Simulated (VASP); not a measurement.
# ZrIr2 (Fd-3m) in VASP: notebook, part 2 of 2

VASP 6.6.1. Earlier steps stand in the parts before.

### 5 Single point, PBEsol

INCAR

```
ALGO = Normal ; EDIFF = 1E-6
ENCUT = 520 ; GGA = PS
ISIF = 2 ; ISMEAR = -1
LASPH = T ; LCHARG = F
LREAL = F ; LWAVE = F
NBANDS = 39 ; NELM = 100
PREC = Accurate ; SIGMA = 0.05
```

KPOINTS

```
k-points
0
Gamma
  6 6 6
```

POSCAR

```
ZrIr2
1.0
    0.0000000000      3.6795000000      3.6795000000
    3.6795000000      0.0000000000      3.6795000000
    3.6795000000      3.6795000000      0.0000000000
Zr Ir
2 4
Direct
    0.0000000000      0.0000000000      0.0000000000
    0.2500000000      0.2500000000      0.2500000000
    0.6250000000      0.6250000000      0.6250000000
    0.1250000000      0.6250000000      0.6250000000
    0.6250000000      0.6250000000      0.1250000000
    0.6250000000      0.1250000000      0.6250000000
```

Potentials or basis: VASP PAW PBE potentials, release 64 (Zr_sv, Ir).

Launch:

```sh
$ cat potpaw_PBE.64/Zr_sv/POTCAR potpaw_PBE.64/Ir/POTCAR > POTCAR
$ mpirun -np 1 vasp_std > vasp.out
```

OUTCAR:

```text
EDIFF = 1E-6
   ENCUT = 520
   GGA = PS
   ISIF = 2
   ISMEAR = -1
   LASPH = T
   LREAL = F
   NELM = 100
   PREC = Accurate

 ion  position               nearest neighbor table
   1  0.000  0.000  0.000-   3 3.05   3 3.05   3 3.05   4 3.05   5 3.05   6 3.05   6 3.05   5 3.05
                             4 3.05   5 3.05   6 3.05   4 3.05   2 3.19   2 3.19   2 3.19   2 3.19
   2  0.250  0.250  0.250-   4 3.05   5 3.05   6 3.05   3 3.05   3 3.05   3 3.05   5 3.05   4 3.05
                             5 3.05   6 3.05   4 3.05   6 3.05   1 3.19   1 3.19   1 3.19   1 3.19
   3  0.625  0.625  0.625-   4 2.60   5 2.60   6 2.60   5 2.60   6 2.60   4 2.60   1 3.05   2 3.05
                             1 3.05   2 3.05   1 3.05   2 3.05
   4  0.125  0.625  0.625-   3 2.60   5 2.60   6 2.60   3 2.60   5 2.60   6 2.60   1 3.05   2 3.05
                             2 3.05   1 3.05   2 3.05   1 3.05
   5  0.625  0.625  0.125-   3 2.60   3 2.60   4 2.60   6 2.60   6 2.60   4 2.60   1 3.05   2 3.05
                             1 3.05   2 3.05   1 3.05   2 3.05
   6  0.625  0.125  0.625-   3 2.60   5 2.60   3 2.60   4 2.60   5 2.60   4 2.60   1 3.05   2 3.05
                             1 3.05   2 3.05   2 3.05   1 3.05

  LATTYP: Found a face centered cubic cell.
 ALAT       =     7.3590000000

  Lattice vectors:

 A1 = (   0.0000000000,   3.6795000000,   3.6795000000)
 A2 = (   3.6795000000,   0.0000000000,   3.6795000000)
 A3 = (   3.6795000000,   3.6795000000,   0.0000000000)

Analysis of symmetry for initial positions (statically):
=====================================================================
 Subroutine PRICEL returns:
 Original cell was already a primitive cell.

 Routine SETGRP: Setting up the symmetry group for a
 face centered cubic supercell.

 Subroutine GETGRP returns: Found 48 space group operations
 (whereof 24 operations were pure point group operations)
 out of a pool of 48 trial point group operations.

The static configuration has the point symmetry T_d .
 The point group associated with its full space group is O_h .

Analysis of symmetry for dynamics (positions and initial velocities):
=====================================================================
[... 134 lines left out ...]
   LORBIT       =      0    0 simple, 1 ext, 2 COOP (PROOUT), +10 PAW based schemes
   GGA     = PS    functional components
   LHFCALC =     F    Hartree Fock is set to
   AEXX    =    0.0000 exact exchange contribution
   IVDW    =     0    specifies the selected vdW correction
   LEPSILON=     F    determine dielectric tensor
   LRPA    =     F    only Hartree local field effects (RPA)
 non-spin polarized calculation
  energy-cutoff  :      520.00
  volume of cell :       99.63
 maximum number of plane-waves:      2733
   NGX = 19   NGY = 19   NGZ = 19

 number of electron      60.0000002 magnetization

 Free energy of the ion-electron system (eV)
  ---------------------------------------------------
  ext. energy  EPLUGINS =         0.00000000
  ---------------------------------------------------
  free energy    TOTEN  =       -61.61687284 eV

  energy without entropy =      -61.57713414  energy(sigma->0) =      -61.59700349

 E-fermi :  10.0111     XC(G=0): -13.0135

 val. band max:        9.9873095128   @ k =   0.5000   0.0000   0.0000
 cond. band min:      10.0800161149   @ k =   0.5000   0.3333   0.1667
 fundamental gap:      0.0927066021
 Fermi energy:        10.0111187205

 k-point     1 :       0.0000    0.0000    0.0000
  band No.  band energies     occupation
      1     -39.1839      2.00000
      2     -39.0826      2.00000
      3     -17.3472      2.00000
      4     -17.3472      2.00000
      5     -17.3472      2.00000
      6     -17.0571      2.00000
[... 661 lines left out ...]
     38      12.9640      0.00000
     39      13.1207      0.00000

------------------------ aborting loop because EDIFF is reached ----------------------------------------

  FORCE on cell =-STRESS in cart. coord.  units (eV):
  Direction    XX          YY          ZZ          XY          YZ          ZX
  --------------------------------------------------------------------------------------
  -------------------------------------------------------------------------------------
  Total       -0.6623476     -0.6623476     -0.6623476     -0.0000000      0.0000000      0.0000000
  in kB      -10.6512394    -10.6512394    -10.6512394     -0.0000000      0.0000000      0.0000000
  external PRESSURE =     -10.6512394 kB  Pullay stress =       0.0000000 kB

 VOLUME and BASIS-vectors are now :
 -----------------------------------------------------------------------------
  energy-cutoff  :      520.00
  volume of cell :       99.63
      direct lattice vectors                 reciprocal lattice vectors
     0.000000000  3.679500000  3.679500000    -0.135888028  0.135888028  0.135888028
     3.679500000  0.000000000  3.679500000     0.135888028 -0.135888028  0.135888028
     3.679500000  3.679500000  0.000000000     0.135888028  0.135888028 -0.135888028

 POSITION                                       TOTAL-FORCE (eV/Angst)
 -----------------------------------------------------------------------------------
      0.00000      0.00000      0.00000         0.000000      0.000000      0.000000
      1.83975      1.83975      1.83975        -0.000000     -0.000000     -0.000000
      4.59938      4.59938      4.59938        -0.000000     -0.000000     -0.000000
      4.59938      2.75963      2.75963        -0.000000     -0.000000     -0.000000
      2.75963      2.75963      4.59938        -0.000000     -0.000000     -0.000000
      2.75963      4.59938      2.75963        -0.000000     -0.000000     -0.000000
 -----------------------------------------------------------------------------------
    total drift:                                0.000000      0.000000      0.000000

  FREE ENERGIE OF THE ION-ELECTRON SYSTEM (eV)
  ---------------------------------------------------
  free  energy   TOTEN  =       -61.6168728387 eV

  energy  without entropy=      -61.5771341395  energy(sigma->0) =      -61.59700349
```

OSZICAR:

```text
N       E                     dE             d eps       ncg     rms          rms(c)
DAV:   1     0.700185861733E+03    0.70019E+03   -0.28354E+04  1248   0.156E+03
DAV:   2    -0.849065116156E+01   -0.70868E+03   -0.68381E+03  1256   0.491E+02
DAV:   3    -0.612295717742E+02   -0.52739E+02   -0.49748E+02  1841   0.130E+02
DAV:   4    -0.652225633371E+02   -0.39930E+01   -0.39597E+01  1986   0.285E+01
DAV:   5    -0.653549879187E+02   -0.13242E+00   -0.13218E+00  1792   0.437E+00    0.345E+01
DAV:   6    -0.624001209840E+02    0.29549E+01   -0.54990E+00  1553   0.172E+01    0.129E+01
DAV:   7    -0.620510640720E+02    0.34906E+00   -0.40378E+00  1798   0.822E+00    0.529E+00
DAV:   8    -0.616315051471E+02    0.41956E+00   -0.17987E+00  1760   0.805E+00    0.164E+00
DAV:   9    -0.616195861211E+02    0.11919E-01   -0.49661E-02  1653   0.136E+00    0.637E-01
DAV:  10    -0.616168707533E+02    0.27154E-02   -0.51030E-03  1854   0.417E-01    0.114E-01
DAV:  11    -0.616168627335E+02    0.80198E-05   -0.47504E-04  1844   0.119E-01    0.248E-02
DAV:  12    -0.616168720591E+02   -0.93256E-05   -0.36481E-05  1448   0.510E-02    0.130E-02
DAV:  13    -0.616168728387E+02   -0.77960E-06   -0.35147E-06  1452   0.867E-03
   1 F= -.61616873E+02 E0= -.61597003E+02  d E =-.397387E-01
```

Run time: 1.9 min. Hardware: 1 thread of Intel Xeon 8259CL, shared host; peak memory 0.26 GiB.

Results:

- Free energy: -61.6169 eV
- Pressure: -1.1 GPa
- Band gap on the k mesh: zero (bands 30 and 31 overlap by 1.17 eV)

Levels at points of the mesh, in eV from the Fermi level:
| k point | band 28 | band 29 | band 30 | band 31 | band 32 | band 33 |
| --- | --- | --- | --- | --- | --- | --- |
| (0.00, 0.00, 0.00) | -0.92 | -0.89 | -0.89 | -0.89 | 0.97 | 1.61 |
| (0.50, 0.00, 0.00) | -0.54 | -0.54 | -0.02 | -0.02 | 0.47 | 0.47 |
| (0.50, 0.50, 0.00) | -0.97 | -0.87 | -0.87 | -0.19 | -0.19 | 1.38 |

Caveat: the PAW data sets were made with another functional, which shifts forces and pressure a little; spin-orbit coupling is left out, which moves the levels of the heavy elements.

### 6 Overview

| smearing | gap on the mesh (eV) | pressure (GPa) |
| --- | --- | --- |
| fermi-dirac 0.3 eV | none | 0.6 |
| fermi-dirac 0.2 eV | none | -0.3 |
| fermi-dirac 0.1 eV | none | -0.9 |
| fermi-dirac 0.05 eV | none | -1.1 |

Alike in all rows: task single point; level PBEsol; potentials or basis VASP PAW PBE potentials, release 64 (Zr_sv, Ir); no spin polarisation; cell as given; k mesh 6 × 6 × 6; cutoff (eV) 520.

Caveats: the PAW data sets were made with another functional, which shifts forces and pressure a little; spin-orbit coupling is left out, which moves the levels of the heavy elements; so wide a smearing shifts energies and pressures (at least some runs).

Total energies depend on the potentials used, so only differences within one code and one set of settings carry meaning.
